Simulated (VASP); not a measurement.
# Si (P6/mmm) in VASP: a series of runs, part 2 of 2

VASP 6.6.1. Earlier steps stand in the parts before.

**5. Relaxation of cell and atoms, PBE, target pressure 5 GPa, at which the enthalpy is minimised**

Contents of INCAR:

```
  ALGO = Normal
  EDIFF = 1E-6
  EDIFFG = -0.02
  ENCUT = 600
  GGA = PE
  IBRION = 2
  ISIF = 3
  ISMEAR = 1
  LASPH = True
  LCHARG = False
  LREAL = False
  LWAVE = False
  NELM = 80
  NSW = 80
  PREC = Accurate
  PSTRESS = 50.0
  SIGMA = 0.1
```

Contents of KPOINTS:

```
k-points
0
Gamma
  11 11 10
```

Contents of POSCAR:

```
Si
1.0
    2.5270000000      0.0000000000      0.0000000000
   -1.2635000000      2.1884460000      0.0000000000
    0.0000000000      0.0000000000      2.3730000000
Si
1
Direct
    0.0000000000      0.0000000000      0.0000000000
```

Potentials or basis: VASP PAW PBE potentials, release 64 (Si).

Run with:

```sh
$ cat potpaw_PBE.64/Si/POTCAR > POTCAR
$ mpirun -np 1 vasp_std > vasp.out
```

OUTCAR:

```text
EDIFF = 1E-6
   EDIFFG = -0.02
   ENCUT = 600
   GGA = PE
   IBRION = 2
   ISIF = 3
   ISMEAR = 1
   LASPH = True
   LREAL = False
   NELM = 80
   NSW = 80
   PREC = Accurate
   PSTRESS = 50.0

 ion  position               nearest neighbor table
   1  0.000  0.000  0.000-

  LATTYP: Found a hexagonal cell.
 ALAT       =     2.5270000000
 C/A-ratio  =     0.9390581717

  Lattice vectors:

 A1 = (   2.5270000000,   0.0000000000,   0.0000000000)
 A2 = (  -1.2635000000,   2.1884460000,   0.0000000000)
 A3 = (   0.0000000000,   0.0000000000,   2.3730000000)

Analysis of symmetry for initial positions (statically):
=====================================================================
 Subroutine PRICEL returns:
 Original cell was already a primitive cell.

 Routine SETGRP: Setting up the symmetry group for a
 hexagonal supercell.

 Subroutine GETGRP returns: Found 24 space group operations
 (whereof 24 operations were pure point group operations)
 out of a pool of 24 trial point group operations.

The static configuration has the point symmetry D_6h.

Analysis of symmetry for dynamics (positions and initial velocities):
[... 158 lines left out ...]
  energy without entropy =       -4.99533351  energy(sigma->0) =       -4.99598538

------------------------ aborting loop because EDIFF is reached ----------------------------------------

  FORCE on cell =-STRESS in cart. coord.  units (eV):
  Direction    XX          YY          ZZ          XY          YZ          ZX
  --------------------------------------------------------------------------------------
  -------------------------------------------------------------------------------------
  Total        1.7310846      1.7310843      1.6333019      0.0000000     -0.0000000      0.0000000
  in kB      211.3440642    211.3440265    199.4060092      0.0000000     -0.0000000      0.0000000
  external PRESSURE =     157.3646999 kB  Pullay stress =      50.0000000 kB
[... 61 lines left out ...]
--------------------------------------- Ionic step        3  -------------------------------------------

 number of electron       4.0000000 magnetization

 E-fermi :   9.9813     XC(G=0): -11.1158

 val. band max:        9.9230498783   @ k =   0.3636   0.0909   0.4000
 cond. band min:      10.0387772334   @ k =   0.2727   0.1818   0.1000
 fundamental gap:      0.1157273551
 Fermi energy:         9.9812982453

 k-point     1 :       0.0000    0.0000    0.0000
  band No.  band energies     occupation
      1      -4.4004      2.00000
      2      17.3895      0.00000
      3      18.0732      0.00000
      4      20.2445      0.00000
      5      20.2445      0.00000
      6      22.1177      0.00000
[... 317 lines left out ...]
--------------------------------------- Ionic step        6  -------------------------------------------

 number of electron       4.0000000 magnetization

 Free energy of the ion-electron system (eV)
  ---------------------------------------------------
  ext. energy  EPLUGINS =         0.00000000
  ---------------------------------------------------
  free energy    TOTEN  =        -5.10088805 eV

  energy without entropy =       -5.10158621  energy(sigma->0) =       -5.10112077

 E-fermi :  10.0114     XC(G=0): -11.1210

 val. band max:        9.9839044310   @ k =   0.2727   0.0000   0.0000
 cond. band min:      10.0891655889   @ k =   0.2727   0.1818   0.1000
 fundamental gap:      0.1052611580
 Fermi energy:        10.0113566010

 k-point     1 :       0.0000    0.0000    0.0000
  band No.  band energies     occupation
      1      -4.3973      2.00000
      2      17.3565      0.00000
      3      17.9381      0.00000
      4      20.3747      0.00000
      5      20.3747      0.00000
      6      22.1936      0.00000
[... 239 lines left out ...]
  energy  without entropy=       -5.1015862068  energy(sigma->0) =       -5.10112077

  enthalpy is  TOTEN    =        -4.6488199468 eV   P V=        0.4520681070

 reached required accuracy - stopping structural energy minimisation
```

CONTCAR:

```text
Si
   1.00000000000000
     2.6093258514795865    0.0000000000000000   -0.0000000000000000
    -1.3046629257397933    2.2597422493192814    0.0000000000000000
     0.0000000000000000   -0.0000000000000000    2.4567288428695173
  Si
     1
Direct
     0.0000000000000000    0.0000000000000000    0.0000000000000000

  0.00000000E+00  0.00000000E+00  0.00000000E+00
```

It took 29 s on 1 thread of AMD EPYC 7R43 (Zen 3), shared host; peak memory 0.09 GiB.

What came out:

```yaml
Free_energy: -5.1009 eV
Relaxed_volume: 14.49 Å³/atom
Relaxed_cell: a = 2.609 Å, b = 2.609 Å, c = 2.457 Å, α = 90.00°, β = 90.00°, γ = 120.00°
Space_group_after_relaxing_to_0.1_Å: P6/mmm (No. 191)
Energy_change_on_relaxing_the_run_minimises_the_enthalpy: -104.6 meV/atom
Ionic_steps: 6
Pressure_after_relaxing: 5.1 GPa
Band_gap_on_the_k_mesh: zero (bands 2 and 3 overlap by 10.71 eV)
```

The path:
```
step  energy change (eV)  largest force (eV/Å)  pressure (GPa)  volume (Å³)
   1              0.0000                0.0000           20.74        13.12
   2             -0.1064                0.0000           -3.88        15.73
   3             -0.1049                0.0000            4.94        14.50
   4             -0.1040                0.0000            5.20        14.48
   5             -0.1046                0.0000            5.05        14.49
   6             -0.1046                0.0000            5.10        14.49
```

Final structure:
```
Si
1.0
     2.60933    0.00000    0.00000
    -1.30466    2.25974    0.00000
     0.00000    0.00000    2.45673
Si
1
Direct
  0.00000 0.00000 0.00000
```

Caveat: the cell is relaxed towards a set pressure, so the run minimises the enthalpy, not the energy.

**6. Relaxation of cell and atoms, PBE, target pressure 10 GPa, at which the enthalpy is minimised**

Contents of INCAR:

```
SYSTEM = Si
PREC = Accurate ; ENCUT = 600
EDIFF = 1E-6 ; ISMEAR = 1
SIGMA = 0.1 ; LREAL = .False.
LASPH = .True. ; NELM = 80
ALGO = Normal ; ISIF = 3
LWAVE = .False. ; LCHARG = .False.
GGA = PE ; IBRION = 2
NSW = 80 ; EDIFFG = -0.02
PSTRESS = 100.0
```

Contents of KPOINTS:

```
Automatic mesh
0
Gamma
  11 11 10
  0 0 0
```

POSCAR is that of step 5.

Potentials or basis: VASP PAW PBE potentials, release 64 (Si).

Run with:

```sh
$ cat potpaw_PBE.64/Si/POTCAR > POTCAR
$ mpirun -np 1 vasp_std > vasp.out
```

Run time: 24 s. Hardware: 1 thread of AMD EPYC 7R43 (Zen 3), shared host; peak memory 0.09 GiB.

Results (log left out):

```
Free energy                                                : -5.0771 eV
Relaxed volume                                             : 13.98 Å³/atom
Relaxed cell                                               : a = 2.578 Å, b = 2.578 Å, c = 2.428 Å, α = 90.00°, β = 90.00°, γ = 120.00°
Space group after relaxing (to 0.1 Å)                      : P6/mmm (No. 191)
Energy change on relaxing (the run minimises the enthalpy) : -80.8 meV/atom
Ionic steps                                                : 6
Pressure after relaxing                                    : 10.1 GPa
Band gap on the k mesh                                     : zero (bands 2 and 3 overlap by 10.84 eV)
```

The path:
```tsv
step	energy change (eV)	largest force (eV/Å)	pressure (GPa)	volume (Å³)
1	0.0000	0.0000	20.74	13.12
2	-0.1123	0.0000	1.96	14.87
3	-0.0811	0.0000	9.91	13.99
4	-0.0800	0.0000	10.13	13.97
5	-0.0806	0.0000	10.11	13.98
6	-0.0808	0.0000	10.09	13.98
```

Final structure:
```
CELL_PARAMETERS angstrom
2.57837 0.00000 0.00000
-1.28918 2.23293 0.00000
0.00000 0.00000 2.42801
ATOMIC_POSITIONS crystal
Si 0.00000 0.00000 0.00000
```

Levels at points of the mesh, in eV from the Fermi level:
| k point | band 1 | band 2 | band 3 | band 4 | band 5 | band 6 |
| --- | --- | --- | --- | --- | --- | --- |
| (0.00, 0.00, 0.00) | -14.74 | 7.36 | 8.17 | 10.76 | 10.76 | 12.32 |
| (0.00, 0.00, 0.50) | -9.60 | -7.73 | 14.64 | 14.64 | 15.18 | 15.18 |

Caveat: the cell is relaxed towards a set pressure, so the run minimises the enthalpy, not the energy.

**7. Overview**

```csv
cell,gap on the mesh (eV),pressure (GPa)
relaxed to -2 GPa,none,-2.0
relaxed,none,0.2
relaxed to 2 GPa,none,2.2
relaxed to 5 GPa,none,5.1
relaxed to 10 GPa,none,10.1
```

Alike in all rows: task relaxation of cell and atoms; level PBE; potentials or basis VASP PAW PBE potentials, release 64 (Si); no spin polarisation; k mesh 11 × 11 × 10; cutoff (eV) 600; smearing methfessel-paxton 0.1 eV.

Caveats: the cell is relaxed towards a set pressure, so the run minimises the enthalpy, not the energy (at least some runs); the volume moved by over 15 % at a fixed basis, so the end points are rough (at least some runs).

Absolute energies hang on the potentials; compare differences alone.

The gap in the log of VASP goes by the Fermi energy; the results here count the filled bands.